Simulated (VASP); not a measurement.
# V3Ru (Fm-3m) in VASP: a series of runs

The runs below take V3Ru through single point, with PBEsol.

All numbers are computed with VASP 6.6.1; they aren't measurements. Logs are shortened: lines on timing, memory, paths and dates and some standing lists are left out, and cuts for length are marked.

### Step 1. The cell of the first run

It takes space group Fm-3m (No. 225, cubic). The conventional cell has a = 5.953 Å, b = 5.953 Å, c = 5.953 Å, α = 90.00°, β = 90.00°, γ = 90.00°. Within 3.4 Å of V (site symmetry -43m) lie 10 V at 2.58 to 2.98 Å and 4 Ru at 2.58 Å. Within 3.4 Å of V (site symmetry m-3m) lie 8 V at 2.58 Å and 6 Ru at 2.98 Å. Ru (site symmetry m-3m) has 14 V at 2.58 to 2.98 Å within 3.4 Å.

### Step 2. Single point, PBEsol, collinear spin, ferromagnetic start

Input file INCAR:

```
SYSTEM = V3Ru
  ALGO = Normal
  EDIFF = 1E-6
  ENCUT = 500
  GGA = PS
  GGA_COMPAT = .False.
  ISIF = 2
  ISMEAR = -1
  ISPIN = 2
  LASPH = .True.
  LCHARG = .False.
  LMAXMIX = 4
  LORBIT = 11
  LREAL = .False.
  LWAVE = .False.
  MAGMOM = 1.5 1.5 1.5 0
  NBANDS = 38
  NELM = 200
  PREC = Accurate
  SIGMA = 0.05
```

Input file KPOINTS:

```
k-points
0
Gamma
  6 6 6
  0 0 0
```

Input file POSCAR:

```
V3Ru
1.0
    4.2096620000      0.0000000000      0.0000000000
    2.1048310000      3.6456742333      0.0000000000
    2.1048310000      1.2152247444      3.4371746299
V Ru
3 1
Direct
    0.2500000000      0.2500000000      0.2500000000
    0.7500000000      0.7500000000      0.7500000000
    0.5000000000      0.5000000000      0.5000000000
    0.0000000000      0.0000000000      0.0000000000
```

Potentials or basis: VASP PAW PBE potentials, release 64 (V_sv, Ru_pv).

On the command line:

```
$ cat potpaw_PBE.64/V_sv/POTCAR potpaw_PBE.64/Ru_pv/POTCAR > POTCAR
$ mpirun -np 1 vasp_std > vasp.out
```

OUTCAR:

```text
SYSTEM = V3Ru
   EDIFF = 1E-6
   ENCUT = 500
   GGA = PS
   ISIF = 2
   ISMEAR = -1
   ISPIN = 2
   LASPH = .True.
   LORBIT = 11
   LREAL = .False.
   NELM = 200
   PREC = Accurate

 ion  position               nearest neighbor table
   1  0.250  0.250  0.250-   4 2.58   3 2.58   3 2.58   4 2.58   4 2.58   3 2.58   4 2.58   3 2.58

   2  0.750  0.750  0.750-   3 2.58   4 2.58   3 2.58   4 2.58   3 2.58   4 2.58   3 2.58   4 2.58

   3  0.500  0.500  0.500-   1 2.58   2 2.58   1 2.58   2 2.58   1 2.58   2 2.58   1 2.58   2 2.58
                             4 2.98   4 2.98   4 2.98   4 2.98   4 2.98   4 2.98
   4  0.000  0.000  0.000-   2 2.58   1 2.58   1 2.58   2 2.58   2 2.58   1 2.58   2 2.58   1 2.58
                             3 2.98   3 2.98   3 2.98   3 2.98   3 2.98   3 2.98

  LATTYP: Found a face centered cubic cell.
 ALAT       =     5.9533610934

  Lattice vectors:

 A1 = (   4.2096620000,   0.0000000000,   0.0000000000)
 A2 = (   2.1048310000,   3.6456742333,   0.0000000000)
 A3 = (   2.1048310000,   1.2152247444,   3.4371746299)

Analysis of symmetry for initial positions (statically):
=====================================================================
 Subroutine PRICEL returns:
 Original cell was already a primitive cell.

 Routine SETGRP: Setting up the symmetry group for a
 face centered cubic supercell.

 Subroutine GETGRP returns: Found 48 space group operations
 (whereof 48 operations were pure point group operations)
 out of a pool of 48 trial point group operations.

The static configuration has the point symmetry O_h .

Analysis of symmetry for dynamics (positions and initial velocities):
=====================================================================
 Subroutine PRICEL returns:
 Original cell was already a primitive cell.

 Routine SETGRP: Setting up the symmetry group for a
 face centered cubic supercell.

 Subroutine GETGRP returns: Found 48 space group operations
 (whereof 48 operations were pure point group operations)
 out of a pool of 48 trial point group operations.

The dynamic configuration has the point symmetry O_h .

Analysis of structural, dynamic, and magnetic symmetry:
=====================================================================
 Subroutine PRICEL returns:
 Original cell was already a primitive cell.

 Routine SETGRP: Setting up the symmetry group for a
 face centered cubic supercell.

 Subroutine GETGRP returns: Found 48 space group operations
 (whereof 48 operations were pure point group operations)
 out of a pool of 48 trial point group operations.

The overall configuration has the point symmetry O_h .

 Subroutine INISYM returns: Found 48 space group operations
 (whereof 48 operations are pure point group operations),
 and found     1 'primitive' translations

----------------------------------------------------------------------------------------

                                     Primitive cell

  volume of cell :      52.7505

  direct lattice vectors                    reciprocal lattice vectors
     4.209662000  0.000000000  0.000000000     0.237548763 -0.137148842 -0.096978876
     2.104831000  3.645674233  0.000000000     0.000000000  0.274297684 -0.096978876
     2.104831000  1.215224744  3.437174630     0.000000000  0.000000000  0.290936629

  length of vectors
     4.209662000  4.209662000  4.209662000     0.290936629  0.290936629  0.290936629

  position of ions in fractional coordinates (direct lattice)
     0.250000000  0.250000000  0.250000000
     0.750000000  0.750000000  0.750000000
     0.500000000  0.500000000  0.500000000
     0.000000000  0.000000000  0.000000000

  ion indices of the primitive-cell ions
   primitive index   ion index
                 1           1
                 2           2
                 3           3
                 4           4

----------------------------------------------------------------------------------------

 KPOINTS: k-points

Automatic generation of k-mesh.
 Grid dimensions read from file:
 generate k-points for:    6    6    6

 Generating k-lattice:

  Cartesian coordinates                     Fractional coordinates (reciprocal lattice)
     0.039591460 -0.022858140 -0.016163146     0.166666667  0.000000000  0.000000000
     0.000000000  0.045716281 -0.016163146     0.000000000  0.166666667 -0.000000000
     0.000000000  0.000000000  0.048489438     0.000000000  0.000000000  0.166666667

  Length of vectors
     0.048489438  0.048489438  0.048489438

  Shift w.r.t. Gamma in fractional coordinates (k-lattice)
     0.000000000  0.000000000  0.000000000

 Subroutine IBZKPT returns following result:
 ===========================================

 Found     16 irreducible k-points:

 Following reciprocal coordinates:
            Coordinates               Weight
  0.000000  0.000000  0.000000      1.000000
  0.166667  0.000000 -0.000000      8.000000
  0.333333  0.000000  0.000000      8.000000
  0.500000  0.000000  0.000000      4.000000
  0.166667  0.166667  0.000000      6.000000
  0.333333  0.166667  0.000000     24.000000
[... 8 lines left out ...]
 -0.333333  0.333333  0.166667     24.000000
 -0.333333  0.500000  0.166667     12.000000
   k-points           NKPTS =     16   k-points in BZ     NKDIM =     16   number of bands    NBANDS=     38
   number of dos      NEDOS =    301   number of ions     NIONS =      4
   total plane-waves  NPLWV =  32768
   dimension x,y,z NGX =    32 NGY =   32 NGZ =   32
   dimension x,y,z NGXF=    64 NGYF=   64 NGZF=   64
   ions per type =               3   1
   NGX,Y,Z   is equivalent  to a cutoff of  12.64, 12.64, 12.64 a.u.
   NGXF,Y,Z  is equivalent  to a cutoff of  25.27, 25.27, 25.27 a.u.
 SYSTEM =  V3Ru
   PREC   = accura    normal or accurate (medium, high low for compatibility)
   ISTART =      0    job   : 0-new  1-cont  2-samecut
   ICHARG =      2    charge: 1-file 2-atom 10-const
   ISPIN  =      2    spin polarized calculation?
   LNONCOLLINEAR =      F non collinear calculations
   LSORBIT =      F    spin-orbit coupling
   LASPH  =      T    aspherical Exc in radial PAW
   ENCUT  =  500.0 eV  36.75 Ry    6.06 a.u.   7.68  7.68  7.68*2*pi/ulx,y,z
   NELM   =    200;   NELMIN=  2; NELMDL= -5     # of ELM steps
   EDIFF  = 0.1E-05   stopping-criterion for ELM
   LREAL  =      F    real-space projection
   EDIFFG = 0.1E-04   stopping-criterion for IOM
   NSW    =      0    number of steps for IOM
   IBRION =     -1    ionic relax: 0-MD 1-quasi-New 2-CG
   NFREE  =      0    steps in history (QN), initial steepest desc. (CG)
   ISIF   =      2    stress and relaxation
   ISYM   =      2    0-nonsym 1-usesym 2-fastsym
   POTIM  = 0.5000    time-step for ionic-motion
   TEBEG  =    0.0;   TEEND  =   0.0 temperature during run
   PSTRESS=    0.0 pullay stress
   NELECT =      53.0000    total number of electrons
   NUPDOWN=      -1.0000    fix difference up-down
   EMIN   =  10.00;   EMAX   =-10.00  energy-range for DOS
   EFERMI =   0.00;   METHOD = LEGACY
   ISMEAR =    -1;   SIGMA  =   0.05  broadening in eV -4-tet -1-fermi 0-gaus
   EFERMI_NEDOS =   21; number of points for ismear=-14 and -15
   IALGO  =     38    algorithm
   IMIX   =      4    mixing-type and parameters
     AMIX     =   0.40;   BMIX     =  1.00
     AMIX_MAG =   1.60;   BMIX_MAG =  1.00
  volume/ion in A,a.u.               =      13.19        88.99
  Fermi-wavevector in a.u.,A,eV,Ry     =   1.639675  3.098537 36.579747  2.688536
  Thomas-Fermi vector in A             =   2.730441
   LORBIT       =     11    0 simple, 1 ext, 2 COOP (PROOUT), +10 PAW based schemes
   GGA     = PS    functional components
   LHFCALC =     F    Hartree Fock is set to
   AEXX    =    0.0000 exact exchange contribution
   IVDW    =     0    specifies the selected vdW correction
   LEPSILON=     F    determine dielectric tensor
   LRPA    =     F    only Hartree local field effects (RPA)
 spin polarized calculation
  energy-cutoff  :      500.00
  volume of cell :       52.75
 maximum number of plane-waves:      1363
 NGX is ok and might be reduce to    32
   NGX = 15   NGY = 15   NGZ = 15

 number of electron      53.0000001 magnetization      -0.0010761

 number of electron      53.0000001 magnetization       0.0003665

 Free energy of the ion-electron system (eV)
  ---------------------------------------------------
  ext. energy  EPLUGINS =         0.00000000
  ---------------------------------------------------
  free energy    TOTEN  =       -40.18995660 eV

  energy without entropy =      -40.16522374  energy(sigma->0) =      -40.17759017

 E-fermi :  10.8535     XC(G=0): -13.5053

 val. band max:       10.8401516468   @ k =   0.5000   0.3333   0.1667
 cond. band min:      10.8722226023   @ k =   0.3333   0.0000   0.0000
 fundamental gap:      0.0320709556
 Fermi energy:        10.8534771679

 spin component 1

 k-point     1 :       0.0000    0.0000    0.0000
  band No.  band energies     occupation
      1     -52.9679      1.00000
      2     -52.8800      1.00000
      3     -52.4627      1.00000
      4     -31.9666      1.00000
      5     -31.9666      1.00000
      6     -31.9666      1.00000
[... 30 lines left out ...]
     37      20.7613      0.00000
     38      20.7613      0.00000

 k-point     2 :       0.1667    0.0000   -0.0000
  band No.  band energies     occupation
      1     -52.9586      1.00000
      2     -52.8835      1.00000
      3     -52.4690      1.00000
      4     -31.9680      1.00000
      5     -31.9680      1.00000
      6     -31.9666      1.00000
[... 30 lines left out ...]
     37      18.4993      0.00000
     38      20.3648      0.00000
[... 531 lines left out ...]
     37      13.9247      0.00000
     38      15.6838      0.00000

 k-point    16 :      -0.3333    0.5000    0.1667
  band No.  band energies     occupation
      1     -52.9115      1.00000
      2     -52.9021      1.00000
      3     -52.4999      1.00000
      4     -31.9800      1.00000
      5     -31.9752      1.00000
      6     -31.9628      1.00000
[... 30 lines left out ...]
     37      14.1288      0.00000
     38      14.2397      0.00000
 Fermi energy:        10.8534771679

 spin component 2

 k-point     1 :       0.0000    0.0000    0.0000
  band No.  band energies     occupation
      1     -52.9682      1.00000
      2     -52.8803      1.00000
      3     -52.4620      1.00000
      4     -31.9665      1.00000
      5     -31.9665      1.00000
      6     -31.9665      1.00000
[... 30 lines left out ...]
     37      20.7614      0.00000
     38      20.7614      0.00000

 k-point     2 :       0.1667    0.0000   -0.0000
  band No.  band energies     occupation
      1     -52.9589      1.00000
      2     -52.8839      1.00000
      3     -52.4683      1.00000
      4     -31.9678      1.00000
      5     -31.9678      1.00000
      6     -31.9664      1.00000
[... 30 lines left out ...]
     37      18.4994      0.00000
     38      20.3648      0.00000
[... 531 lines left out ...]
     37      13.9249      0.00000
     38      15.6843      0.00000

 k-point    16 :      -0.3333    0.5000    0.1667
  band No.  band energies     occupation
      1     -52.9119      1.00000
      2     -52.9025      1.00000
      3     -52.4991      1.00000
      4     -31.9799      1.00000
      5     -31.9750      1.00000
      6     -31.9627      1.00000
[... 30 lines left out ...]
     37      14.1287      0.00000
     38      14.2219      0.00000

------------------------ aborting loop because EDIFF is reached ----------------------------------------

  FORCE on cell =-STRESS in cart. coord.  units (eV):
  Direction    XX          YY          ZZ          XY          YZ          ZX
  --------------------------------------------------------------------------------------
  -------------------------------------------------------------------------------------
  Total       -1.7778714     -1.7778714     -1.7778714     -0.0000000      0.0000000     -0.0000000
  in kB      -53.9988160    -53.9988160    -53.9988160     -0.0000000      0.0000000     -0.0000000
  external PRESSURE =     -53.9988160 kB  Pullay stress =       0.0000000 kB

 VOLUME and BASIS-vectors are now :
 -----------------------------------------------------------------------------
  energy-cutoff  :      500.00
  volume of cell :       52.75
      direct lattice vectors                 reciprocal lattice vectors
     4.209662000  0.000000000  0.000000000     0.237548763 -0.137148842 -0.096978876
     2.104831000  3.645674233  0.000000000     0.000000000  0.274297684 -0.096978876
     2.104831000  1.215224744  3.437174630     0.000000000  0.000000000  0.290936629

 POSITION                                       TOTAL-FORCE (eV/Angst)
 -----------------------------------------------------------------------------------
      2.10483      1.21522      0.85929        -0.000000     -0.000000      0.000000
      6.31449      3.64567      2.57788         0.000000      0.000000      0.000000
      4.20966      2.43045      1.71859        -0.000000      0.000000     -0.000000
      0.00000      0.00000      0.00000        -0.000000      0.000000     -0.000000
 -----------------------------------------------------------------------------------
    total drift:                                0.000000      0.000000     -0.000000

  FREE ENERGIE OF THE ION-ELECTRON SYSTEM (eV)
  ---------------------------------------------------
  free  energy   TOTEN  =       -40.1899565951 eV

  energy  without entropy=      -40.1652237385  energy(sigma->0) =      -40.17759017

 total charge

# of ion       s       p       d       tot
------------------------------------------
    1        2.341   6.253   3.071  11.665
    2        2.341   6.253   3.071  11.665
    3        2.324   6.217   3.164  11.705
    4        0.443   6.333   5.958  12.734
--------------------------------------------------
tot          7.449  25.056  15.264  47.769

 magnetization (x)

# of ion       s       p       d       tot
------------------------------------------
    1       -0.000  -0.000  -0.000  -0.000
    2       -0.000  -0.000  -0.000  -0.000
    3        0.000   0.000   0.001   0.001
    4       -0.000  -0.000   0.000   0.000
--------------------------------------------------
tot          0.000   0.000   0.000   0.000
```

Wall time 83 s (1 thread of Intel Xeon (Emerald Rapids), shared host); peak memory 0.22 GiB.

Results:

* Free energy: -40.1900 eV
* Pressure: -5.4 GPa
* Net moment: 0.00 μB per cell
* Valence electrons inside the program's atomic spheres: V 11.66, 11.71 (each value once); Ru 12.73

Caveat: the cell stands under tension; the moments typed at the start vanished in this run; the PAW data sets were made with another functional, which shifts forces and pressure a little.

### Step 3. Single point, PBEsol, collinear spin, ferromagnetic start

Input file INCAR:

```
ALGO = Normal
EDIFF = 1E-6
ENCUT = 500
GGA = PS
GGA_COMPAT = F
ISIF = 2
ISMEAR = -1
ISPIN = 2
LASPH = T
LCHARG = T
LELF = T
LMAXMIX = 4
LORBIT = 11
LREAL = F
LVHAR = T
LWAVE = F
MAGMOM = 1.5 1.5 1.5 0
NBANDS = 38
NELM = 200
PREC = Accurate
SIGMA = 0.05
```

Input file KPOINTS:

```
k-points
0
Gamma
  5 5 5
```

POSCAR is that of step 2.

Potentials or basis: VASP PAW PBE potentials, release 64 (V_sv, Ru_pv).

On the command line:

```
$ cat potpaw_PBE.64/V_sv/POTCAR potpaw_PBE.64/Ru_pv/POTCAR > POTCAR
$ mpirun -np 1 vasp_std > vasp.out
```

Run time: 60 s. Hardware: 1 thread of Intel Xeon 8481C, shared host; peak memory 0.21 GiB.

Results (log left out):

- Free energy: -40.2216 eV
- Pressure: -5.4 GPa
- Net moment: 0.00 μB per cell
- Valence electrons inside the program's atomic spheres: V 11.66, 11.70 (each value once); Ru 12.73

Levels at points of the mesh, in eV from the Fermi level:
Spin up:
```
           k point  band 22  band 23  band 24  band 25  band 26  band 27  band 28  band 29  band 30  band 31
(0.00, 0.00, 0.00)    -1.60    -1.60    -1.60    -0.33    -0.33    -0.33     1.10     1.10     2.34     2.34
```
Spin down:
```
           k point  band 24  band 25  band 26  band 27  band 28  band 29
(0.00, 0.00, 0.00)    -1.60    -0.33    -0.33    -0.33     1.10     1.10
```

Caveat: the k points lie up to 0.37 Å⁻¹ apart; the moments typed at the start vanished in this run; the PAW data sets were made with another functional, which shifts forces and pressure a little.
